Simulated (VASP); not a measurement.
# Nb3Sn: molecular dynamics, part 2 of 3

How do the atoms of Nb3Sn move at these temperatures? The start is a cell from a database of measured crystal structures.

VASP 6.6.1; PBE; plane waves and PAW (Sn, Nb_pv).

So far. Step 2 (Relax the host): The run ended after 3 ionic steps, 0.067 eV below its first step, once forces and stress met EDIFFG = -0.02.

### 3. Molecular dynamics

System of this step: Nb3Sn. Symmetry: Pm-3n, No. 223, cubic system. The conventional cell has a = 5.334 Å, b = 5.334 Å, c = 5.334 Å, α = 90.00°, β = 90.00°, γ = 90.00°. Nearest to Sn lie 12 Nb at 2.98 Å. Nearest to Nb lie 2 Nb at 2.67 Å and 4 Sn at 2.98 Å. Farther neighbours are not listed.

Few k-points, a looser threshold and, at fixed cell, a modest cutoff make many steps affordable, at some cost in the accuracy of forces and more in that of pressure. The electronic smearing is set to the highest ionic temperature of the stage, and to no less than 300 K.

The input, INCAR:

```
SYSTEM = Nb3Sn
PREC = Normal
ENCUT = 220
EDIFF = 1E-04
NELM = 120
ISMEAR = -1
SIGMA = 0.0603
LREAL = Auto
ALGO = VeryFast
GGA = PE
NBANDS = 172
LASPH = .TRUE.
LWAVE = .FALSE.
LCHARG = .FALSE.
KPAR = 4
IBRION = 0
NSW = 210
POTIM = 2
TEBEG = 700
TEEND = 700
ISYM = 0
ISIF = 2
NELMIN = 4
MAXMIX = 40
NBLOCK = 1
RANDOM_SEED = 232867 0 0
NWRITE = 1
MDALGO = 2
SMASS = 1
```

The input, POSCAR:

```
Nb3Sn
1.0
   -5.3336006229      5.3336006229      5.3336006229
    5.3336006229     -5.3336006229      5.3336006229
    5.3336006229      5.3336006229     -5.3336006229
Sn Nb
8 24
Direct
    0.5000000000      0.5000000000      0.5000000000
    0.0000000000      0.0000000000      0.5000000000
    0.0000000000      0.5000000000      0.0000000000
    0.5000000000      0.0000000000      0.0000000000
    0.0000000000      0.0000000000      0.0000000000
    0.5000000000      0.5000000000      0.0000000000
    0.5000000000      0.0000000000      0.5000000000
    0.0000000000      0.5000000000      0.5000000000
    0.3750000000      0.1250000000      0.2500000000
    0.8750000000      0.6250000000      0.2500000000
    0.8750000000      0.1250000000      0.7500000000
    0.3750000000      0.6250000000      0.7500000000
    0.6250000000      0.3750000000      0.2500000000
    0.1250000000      0.8750000000      0.2500000000
    0.1250000000      0.3750000000      0.7500000000
    0.6250000000      0.8750000000      0.7500000000
    0.1250000000      0.2500000000      0.3750000000
    0.6250000000      0.7500000000      0.3750000000
    0.6250000000      0.2500000000      0.8750000000
    0.1250000000      0.7500000000      0.8750000000
    0.2500000000      0.6250000000      0.3750000000
    0.7500000000      0.1250000000      0.3750000000
    0.7500000000      0.6250000000      0.8750000000
    0.2500000000      0.1250000000      0.8750000000
    0.3750000000      0.2500000000      0.6250000000
    0.8750000000      0.7500000000      0.6250000000
    0.8750000000      0.2500000000      0.1250000000
    0.3750000000      0.7500000000      0.1250000000
    0.2500000000      0.3750000000      0.1250000000
    0.7500000000      0.8750000000      0.1250000000
    0.7500000000      0.3750000000      0.6250000000
    0.2500000000      0.8750000000      0.6250000000
```

The input, KPOINTS:

```
Automatic mesh
0
Gamma
2 2 2
0 0 0
```

PAW data sets: Sn and Nb_pv (PBE family, release 64).

Command:

```
mpirun -np 4 vasp_std
```

The log of the run:

```text
[banner, memory and clock lines left out]
running    4 mpi-ranks, on    1 nodes
 distrk:  each k-point on    1 cores,    4 groups
 distr:  one band on    1 cores,    1 groups

 POSCAR found type information on POSCAR SnNb
 POSCAR found :  2 types and      32 ions
 LDA part: xc-table for (Slater+PW92), standard interpolation
 POSCAR, INCAR and KPOINTS ok, starting setup
 FFT: planning ... GRIDC
 FFT: planning ... GRID_SOFT
 FFT: planning ... GRID
 WAVECAR not read
 prediction of wavefunctions initialized - no I/O
 entering main loop
       N       E                     dE             d eps       ncg     rms          rms(c)
RMM:   1     0.268539804311E+03    0.26854E+03   -0.10857E+05  1376   0.924E+02
RMM:   2    -0.531918614885E+03   -0.80046E+03   -0.29018E+04  1376   0.406E+02
RMM:   3    -0.573072171990E+02    0.47461E+03   -0.37264E+03  1376   0.315E+02
RMM:   4    -0.153584831687E+03   -0.96278E+02   -0.10423E+03  1376   0.113E+02
RMM:   5    -0.203015974119E+03   -0.49431E+02   -0.46187E+02  1376   0.764E+01
RMM:   6    -0.231106612113E+03   -0.28091E+02   -0.27318E+02  1376   0.488E+01
RMM:   7    -0.248679509185E+03   -0.17573E+02   -0.16675E+02  1376   0.398E+01
RMM:   8    -0.260265628860E+03   -0.11586E+02   -0.11358E+02  1376   0.278E+01
RMM:   9    -0.280854358434E+03   -0.20589E+02   -0.20146E+02  3760   0.248E+01
RMM:  10    -0.288227969509E+03   -0.73736E+01   -0.72367E+01  3734   0.754E+00
RMM:  11    -0.290293559094E+03   -0.20656E+01   -0.18276E+01  3953   0.398E+00
RMM:  12    -0.291229249042E+03   -0.93569E+00   -0.85545E+00  3618   0.225E+00    0.919E+01
RMM:  13    -0.279040634725E+03    0.12189E+02   -0.28993E+01  4433   0.137E+01    0.403E+01
RMM:  14    -0.277256568023E+03    0.17841E+01   -0.19286E+01  4187   0.962E+00    0.464E+00
RMM:  15    -0.277315581456E+03   -0.59013E-01   -0.38124E+00  3505   0.324E+00    0.399E+00
RMM:  16    -0.277551535653E+03   -0.23595E+00   -0.24629E+00  3556   0.163E+00    0.862E-01
RMM:  17    -0.277685513233E+03   -0.13398E+00   -0.12811E+00  3644   0.110E+00    0.414E-01
RMM:  18    -0.277793556675E+03   -0.10804E+00   -0.10141E+00  3726   0.697E-01    0.276E-01
RMM:  19    -0.277860855185E+03   -0.67299E-01   -0.58826E-01  3715   0.532E-01    0.174E-01
RMM:  20    -0.277917641030E+03   -0.56786E-01   -0.51210E-01  3189   0.374E-01    0.956E-02
RMM:  21    -0.277950641713E+03   -0.33001E-01   -0.30582E-01  2980   0.288E-01    0.692E-02
RMM:  22    -0.277982906315E+03   -0.32265E-01   -0.25655E-01  2800   0.236E-01    0.671E-02
RMM:  23    -0.278002230724E+03   -0.19324E-01   -0.17365E-01  2646   0.193E-01    0.625E-02
RMM:  24    -0.278016612714E+03   -0.14382E-01   -0.13731E-01  2584   0.154E-01    0.662E-02
RMM:  25    -0.278026499234E+03   -0.98865E-02   -0.92809E-02  2455   0.128E-01    0.907E-02
RMM:  26    -0.278039119563E+03   -0.12620E-01   -0.74847E-02  2408   0.110E-01    0.846E-02
RMM:  27    -0.278046506918E+03   -0.73874E-02   -0.62174E-02  2225   0.938E-02    0.884E-02
RMM:  28    -0.278051385206E+03   -0.48783E-02   -0.46869E-02  1686   0.756E-02    0.936E-02
RMM:  29    -0.278054929235E+03   -0.35440E-02   -0.33998E-02  1572   0.644E-02    0.994E-02
RMM:  30    -0.278057610783E+03   -0.26815E-02   -0.25742E-02  1514   0.546E-02    0.108E-01
[...]
RMM:  34    -0.278062902547E+03   -0.87347E-03   -0.86819E-03  2005   0.448E-02    0.251E-02
RMM:  35    -0.278063600038E+03   -0.69749E-03   -0.68323E-03  1934   0.395E-02    0.223E-02
RMM:  36    -0.278064145613E+03   -0.54557E-03   -0.53222E-03  1312   0.282E-02    0.167E-02
RMM:  37    -0.278064583585E+03   -0.43797E-03   -0.42844E-03  1743   0.268E-02    0.175E-02
RMM:  38    -0.278064927395E+03   -0.34381E-03   -0.33881E-03  1154   0.201E-02    0.122E-02
RMM:  39    -0.278065214180E+03   -0.28679E-03   -0.28059E-03  1214   0.205E-02    0.113E-02
RMM:  40    -0.278065458335E+03   -0.24415E-03   -0.23908E-03  1205   0.175E-02    0.808E-03
RMM:  41    -0.278065650721E+03   -0.19239E-03   -0.18657E-03  1028   0.164E-02    0.944E-03
RMM:  42    -0.278065808757E+03   -0.15804E-03   -0.15396E-03  1103   0.142E-02    0.869E-03
RMM:  43    -0.278065946153E+03   -0.13740E-03   -0.13481E-03   991   0.138E-02    0.894E-03
RMM:  44    -0.278066053780E+03   -0.10763E-03   -0.10520E-03   889   0.116E-02    0.700E-03
RMM:  45    -0.278066144879E+03   -0.91100E-04   -0.90290E-04   965   0.117E-02
      1 T=   700. E= -.27526118E+03 F= -.27806614E+03 E0= -.27775972E+03  EK= 0.28050E+01 SP= 0.00E+00 SK= 0.00E+00
 bond charge predicted
       N       E                     dE             d eps       ncg     rms          rms(c)
RMM:   1    -0.277939961113E+03    0.12609E+00   -0.63427E+00  2752   0.774E+00    0.151E+00
RMM:   2    -0.278025793772E+03   -0.85833E-01   -0.95214E-01  2881   0.359E+00    0.642E-01
RMM:   3    -0.278050790732E+03   -0.24997E-01   -0.25842E-01  3494   0.154E+00    0.385E-01
RMM:   4    -0.278057593340E+03   -0.68026E-02   -0.87182E-02  4119   0.864E-01    0.445E-01
RMM:   5    -0.278057493904E+03    0.99436E-04   -0.71962E-03  3653   0.195E-01    0.363E-01
RMM:   6    -0.278057598287E+03   -0.10438E-03   -0.56057E-03  3402   0.171E-01    0.216E-01
RMM:   7    -0.278057747580E+03   -0.14929E-03   -0.24674E-03  3587   0.111E-01    0.109E-01
RMM:   8    -0.278057669868E+03    0.77712E-04   -0.12668E-03  2613   0.698E-02    0.965E-02
RMM:   9    -0.278057680185E+03   -0.10317E-04   -0.82911E-04  2158   0.505E-02
      2 T=   698. E= -.27526207E+03 F= -.27805768E+03 E0= -.27775167E+03  EK= 0.27956E+01 SP= 0.79E-08 SK= 0.88E-14
[... from here on, the cycles between the ionic steps are left out ...]
      4 T=   680. E= -.27526261E+03 F= -.27798791E+03 E0= -.27768637E+03  EK= 0.27256E+01 SP= -.28E-03 SK= 0.48E-05
      7 T=   626. E= -.27526130E+03 F= -.27776368E+03 E0= -.27747549E+03  EK= 0.25067E+01 SP= -.46E-02 SK= 0.32E-03
     10 T=   545. E= -.27526137E+03 F= -.27742428E+03 E0= -.27715235E+03  EK= 0.21824E+01 SP= -.23E-01 SK= 0.35E-02
     13 T=   450. E= -.27526143E+03 F= -.27701254E+03 E0= -.27675569E+03  EK= 0.18037E+01 SP= -.70E-01 SK= 0.17E-01
     16 T=   356. E= -.27526167E+03 F= -.27658112E+03 E0= -.27633643E+03  EK= 0.14247E+01 SP= -.16E+00 SK= 0.57E-01
     19 T=   273. E= -.27526192E+03 F= -.27618340E+03 E0= -.27594779E+03  EK= 0.10956E+01 SP= -.32E+00 SK= 0.14E+00
     22 T=   214. E= -.27526214E+03 F= -.27586545E+03 E0= -.27563654E+03  EK= 0.85726E+00 SP= -.55E+00 SK= 0.30E+00
     25 T=   185. E= -.27526237E+03 F= -.27565919E+03 E0= -.27543544E+03  EK= 0.74073E+00 SP= -.87E+00 SK= 0.53E+00
     28 T=   192. E= -.27526258E+03 F= -.27557756E+03 E0= -.27535815E+03  EK= 0.76867E+00 SP= -.13E+01 SK= 0.83E+00
[...]
40 T=   635. E= -.27526456E+03 F= -.27604674E+03 E0= -.27584676E+03  EK= 0.25445E+01 SP= -.37E+01 SK= 0.20E+01
     43 T=   833. E= -.27526610E+03 F= -.27609692E+03 E0= -.27590207E+03  EK= 0.33393E+01 SP= -.45E+01 SK= 0.19E+01
     46 T=  1035. E= -.27526804E+03 F= -.27598741E+03 E0= -.27579527E+03  EK= 0.41467E+01 SP= -.51E+01 SK= 0.17E+01
     49 T=  1208. E= -.27527114E+03 F= -.27567674E+03 E0= -.27548548E+03  EK= 0.48404E+01 SP= -.58E+01 SK= 0.13E+01
     52 T=  1323. E= -.27527379E+03 F= -.27516749E+03 E0= -.27497677E+03  EK= 0.52997E+01 SP= -.63E+01 SK= 0.90E+00
     55 T=  1360. E= -.27527610E+03 F= -.27450769E+03 E0= -.27431805E+03  EK= 0.54505E+01 SP= -.67E+01 SK= 0.51E+00
     58 T=  1323. E= -.27527751E+03 F= -.27377892E+03 E0= -.27359356E+03  EK= 0.53025E+01 SP= -.70E+01 SK= 0.23E+00
     61 T=  1232. E= -.27527866E+03 F= -.27306979E+03 E0= -.27289084E+03  EK= 0.49384E+01 SP= -.72E+01 SK= 0.72E-01
     64 T=  1116. E= -.27527979E+03 F= -.27244924E+03 E0= -.27227403E+03  EK= 0.44707E+01 SP= -.73E+01 SK= 0.94E-02
     67 T=  1000. E= -.27527961E+03 F= -.27196075E+03 E0= -.27178518E+03  EK= 0.40053E+01 SP= -.73E+01 SK= 0.11E-02
     70 T=   903. E= -.27527984E+03 F= -.27163054E+03 E0= -.27145223E+03  EK= 0.36200E+01 SP= -.73E+01 SK= 0.15E-01
     73 T=   839. E= -.27528040E+03 F= -.27146941E+03 E0= -.27128720E+03  EK= 0.33608E+01 SP= -.72E+01 SK= 0.34E-01
     76 T=   808. E= -.27528153E+03 F= -.27147226E+03 E0= -.27128690E+03  EK= 0.32396E+01 SP= -.71E+01 SK= 0.52E-01
     79 T=   808. E= -.27528266E+03 F= -.27161581E+03 E0= -.27142919E+03  EK= 0.32376E+01 SP= -.70E+01 SK= 0.71E-01
     82 T=   827. E= -.27528388E+03 F= -.27186156E+03 E0= -.27167509E+03  EK= 0.33121E+01 SP= -.68E+01 SK= 0.96E-01
     85 T=   850. E= -.27528512E+03 F= -.27216096E+03 E0= -.27197490E+03  EK= 0.34075E+01 SP= -.67E+01 SK= 0.13E+00
     88 T=   867. E= -.27528346E+03 F= -.27246662E+03 E0= -.27227970E+03  EK= 0.34729E+01 SP= -.65E+01 SK= 0.17E+00
     91 T=   865. E= -.27528237E+03 F= -.27274090E+03 E0= -.27255189E+03  EK= 0.34665E+01 SP= -.62E+01 SK= 0.23E+00
     94 T=   843. E= -.27528265E+03 F= -.27296924E+03 E0= -.27277708E+03  EK= 0.33798E+01 SP= -.60E+01 SK= 0.29E+00
     97 T=   807. E= -.27528309E+03 F= -.27315901E+03 E0= -.27296362E+03  EK= 0.32344E+01 SP= -.57E+01 SK= 0.34E+00
    100 T=   766. E= -.27528346E+03 F= -.27333635E+03 E0= -.27313839E+03  EK= 0.30705E+01 SP= -.54E+01 SK= 0.38E+00
    103 T=   732. E= -.27528422E+03 F= -.27353521E+03 E0= -.27333516E+03  EK= 0.29313E+01 SP= -.51E+01 SK= 0.40E+00
    106 T=   711. E= -.27528514E+03 F= -.27378407E+03 E0= -.27358155E+03  EK= 0.28483E+01 SP= -.48E+01 SK= 0.41E+00
    109 T=   707. E= -.27528642E+03 F= -.27409682E+03 E0= -.27389126E+03  EK= 0.28322E+01 SP= -.44E+01 SK= 0.41E+00
    112 T=   717. E= -.27528773E+03 F= -.27446827E+03 E0= -.27425938E+03  EK= 0.28716E+01 SP= -.41E+01 SK= 0.42E+00
    115 T=   733. E= -.27528917E+03 F= -.27487684E+03 E0= -.27466485E+03  EK= 0.29381E+01 SP= -.38E+01 SK= 0.43E+00
    118 T=   748. E= -.27529024E+03 F= -.27529267E+03 E0= -.27507799E+03  EK= 0.29979E+01 SP= -.34E+01 SK= 0.45E+00
    121 T=   753. E= -.27529141E+03 F= -.27568378E+03 E0= -.27546748E+03  EK= 0.30184E+01 SP= -.31E+01 SK= 0.47E+00
    124 T=   743. E= -.27529236E+03 F= -.27602238E+03 E0= -.27580604E+03  EK= 0.29773E+01 SP= -.27E+01 SK= 0.50E+00
    127 T=   715. E= -.27529334E+03 F= -.27628760E+03 E0= -.27607221E+03  EK= 0.28646E+01 SP= -.24E+01 SK= 0.52E+00
    130 T=   670. E= -.27529439E+03 F= -.27646974E+03 E0= -.27625479E+03  EK= 0.26851E+01 SP= -.20E+01 SK= 0.51E+00
    133 T=   614. E= -.27529513E+03 F= -.27657301E+03 E0= -.27635697E+03  EK= 0.24587E+01 SP= -.17E+01 SK= 0.48E+00
    136 T=   552. E= -.27529568E+03 F= -.27661305E+03 E0= -.27639450E+03  EK= 0.22129E+01 SP= -.13E+01 SK= 0.43E+00
    139 T=   493. E= -.27529632E+03 F= -.27661340E+03 E0= -.27639166E+03  EK= 0.19771E+01 SP= -.10E+01 SK= 0.35E+00
    142 T=   443. E= -.27529678E+03 F= -.27659825E+03 E0= -.27637354E+03  EK= 0.17759E+01 SP= -.73E+00 SK= 0.26E+00
    145 T=   406. E= -.27529740E+03 F= -.27658865E+03 E0= -.27636158E+03  EK= 0.16258E+01 SP= -.50E+00 SK= 0.16E+00
    148 T=   383. E= -.27529795E+03 F= -.27659855E+03 E0= -.27636981E+03  EK= 0.15355E+01 SP= -.32E+00 SK= 0.87E-01
    151 T=   376. E= -.27529860E+03 F= -.27663489E+03 E0= -.27640499E+03  EK= 0.15065E+01 SP= -.20E+00 SK= 0.32E-01
    154 T=   383. E= -.27529934E+03 F= -.27669663E+03 E0= -.27646571E+03  EK= 0.15348E+01 SP= -.14E+00 SK= 0.38E-02
    157 T=   403. E= -.27530010E+03 F= -.27677702E+03 E0= -.27654463E+03  EK= 0.16130E+01 SP= -.14E+00 SK= 0.25E-02
    160 T=   432. E= -.27530091E+03 F= -.27686600E+03 E0= -.27663156E+03  EK= 0.17320E+01 SP= -.19E+00 SK= 0.23E-01
    163 T=   470. E= -.27530199E+03 F= -.27695214E+03 E0= -.27671547E+03  EK= 0.18818E+01 SP= -.29E+00 SK= 0.59E-01
    166 T=   512. E= -.27530312E+03 F= -.27702444E+03 E0= -.27678604E+03  EK= 0.20530E+01 SP= -.43E+00 SK= 0.10E+00
    169 T=   558. E= -.27530428E+03 F= -.27707246E+03 E0= -.27683354E+03  EK= 0.22350E+01 SP= -.61E+00 SK= 0.14E+00
    172 T=   603. E= -.27530549E+03 F= -.27708647E+03 E0= -.27684892E+03  EK= 0.24160E+01 SP= -.81E+00 SK= 0.18E+00
    175 T=   644. E= -.27530705E+03 F= -.27705674E+03 E0= -.27682284E+03  EK= 0.25813E+01 SP= -.10E+01 SK= 0.20E+00
    178 T=   678. E= -.27530800E+03 F= -.27697386E+03 E0= -.27674595E+03  EK= 0.27157E+01 SP= -.13E+01 SK= 0.21E+00
    181 T=   699. E= -.27530916E+03 F= -.27682755E+03 E0= -.27660687E+03  EK= 0.27997E+01 SP= -.15E+01 SK= 0.22E+00
    184 T=   703. E= -.27531011E+03 F= -.27661117E+03 E0= -.27639772E+03  EK= 0.28186E+01 SP= -.17E+01 SK= 0.22E+00
    187 T=   690. E= -.27531120E+03 F= -.27632598E+03 E0= -.27611880E+03  EK= 0.27668E+01 SP= -.20E+01 SK= 0.22E+00
    190 T=   662. E= -.27531224E+03 F= -.27598360E+03 E0= -.27578136E+03  EK= 0.26526E+01 SP= -.22E+01 SK= 0.22E+00
    193 T=   624. E= -.27531313E+03 F= -.27560930E+03 E0= -.27541039E+03  EK= 0.25016E+01 SP= -.24E+01 SK= 0.24E+00
    196 T=   588. E= -.27531439E+03 F= -.27524049E+03 E0= -.27504405E+03  EK= 0.23543E+01 SP= -.27E+01 SK= 0.28E+00
    199 T=   564. E= -.27531249E+03 F= -.27491681E+03 E0= -.27472378E+03  EK= 0.22604E+01 SP= -.30E+01 SK= 0.33E+00
    202 T=   565. E= -.27531362E+03 F= -.27467841E+03 E0= -.27448983E+03  EK= 0.22636E+01 SP= -.33E+01 SK= 0.39E+00
    205 T=   598. E= -.27531454E+03 F= -.27454140E+03 E0= -.27435879E+03  EK= 0.23956E+01 SP= -.36E+01 SK= 0.44E+00
    208 T=   662. E= -.27531592E+03 F= -.27449277E+03 E0= -.27431732E+03  EK= 0.26547E+01 SP= -.40E+01 SK= 0.48E+00
    209 T=   690. E= -.27531644E+03 F= -.27448964E+03 E0= -.27431655E+03  EK= 0.27640E+01 SP= -.41E+01 SK= 0.48E+00
Information: wavefunction orthogonal band  162  0.8915
Information: wavefunction orthogonal band  165  0.8963
Information: wavefunction orthogonal band  168  0.8892
Information: wavefunction orthogonal band  162  0.8969
Information: wavefunction orthogonal band  169  0.8974
Information: wavefunction orthogonal band  170  0.8988
 bond charge predicted
 prediction of wavefunctions
       N       E                     dE             d eps       ncg     rms          rms(c)
RMM:   1    -0.274485086368E+03    0.44568E-02   -0.11443E-01  3859   0.809E-01    0.465E-02
RMM:   2    -0.274487764285E+03   -0.26779E-02   -0.26830E-02  3809   0.462E-01    0.476E-02
RMM:   3    -0.274488875333E+03   -0.11110E-02   -0.10875E-02  4131   0.191E-01    0.513E-02
RMM:   4    -0.274489323466E+03   -0.44813E-03   -0.45123E-03  2724   0.602E-02    0.517E-02
RMM:   5    -0.274489533304E+03   -0.20984E-03   -0.21045E-03  2371   0.409E-02    0.500E-02
RMM:   6    -0.274489713404E+03   -0.18010E-03   -0.18050E-03  2125   0.314E-02    0.514E-02
RMM:   7    -0.274489816440E+03   -0.10304E-03   -0.98028E-04  1834   0.262E-02    0.538E-02
RMM:   8    -0.274489900401E+03   -0.83962E-04   -0.83989E-04  1258   0.205E-02
    210 T=   719. E= -.27531706E+03 F= -.27448990E+03 E0= -.27431890E+03  EK= 0.28816E+01 SP= -.42E+01 SK= 0.48E+00
Information: wavefunction orthogonal band  169  0.8863
 bond charge predicted
 prediction of wavefunctions
 wavefunctions rotated
```

The job ended after 76 min (4 MPI ranks of Intel Xeon 6975P-C (Granite Rapids), shared host; peak memory 2.3 GiB).

(Part 2 of 3 ends here.)

[Lines on the potential files, build, host, timing and source positions are cut from VASP's logs without a mark.]

[Logs are printed without paths, hosts, clocks, repeated set-up lines and the standing remarks that a program may print on its own settings, such as how far it seeks lower states.]

[Hosts, paths, dates, database ids (printed as entryN), source tags and the programs' standing remarks are cut or masked in the printed files.]

[Runs that stopped without an error message from VASP are left out.]
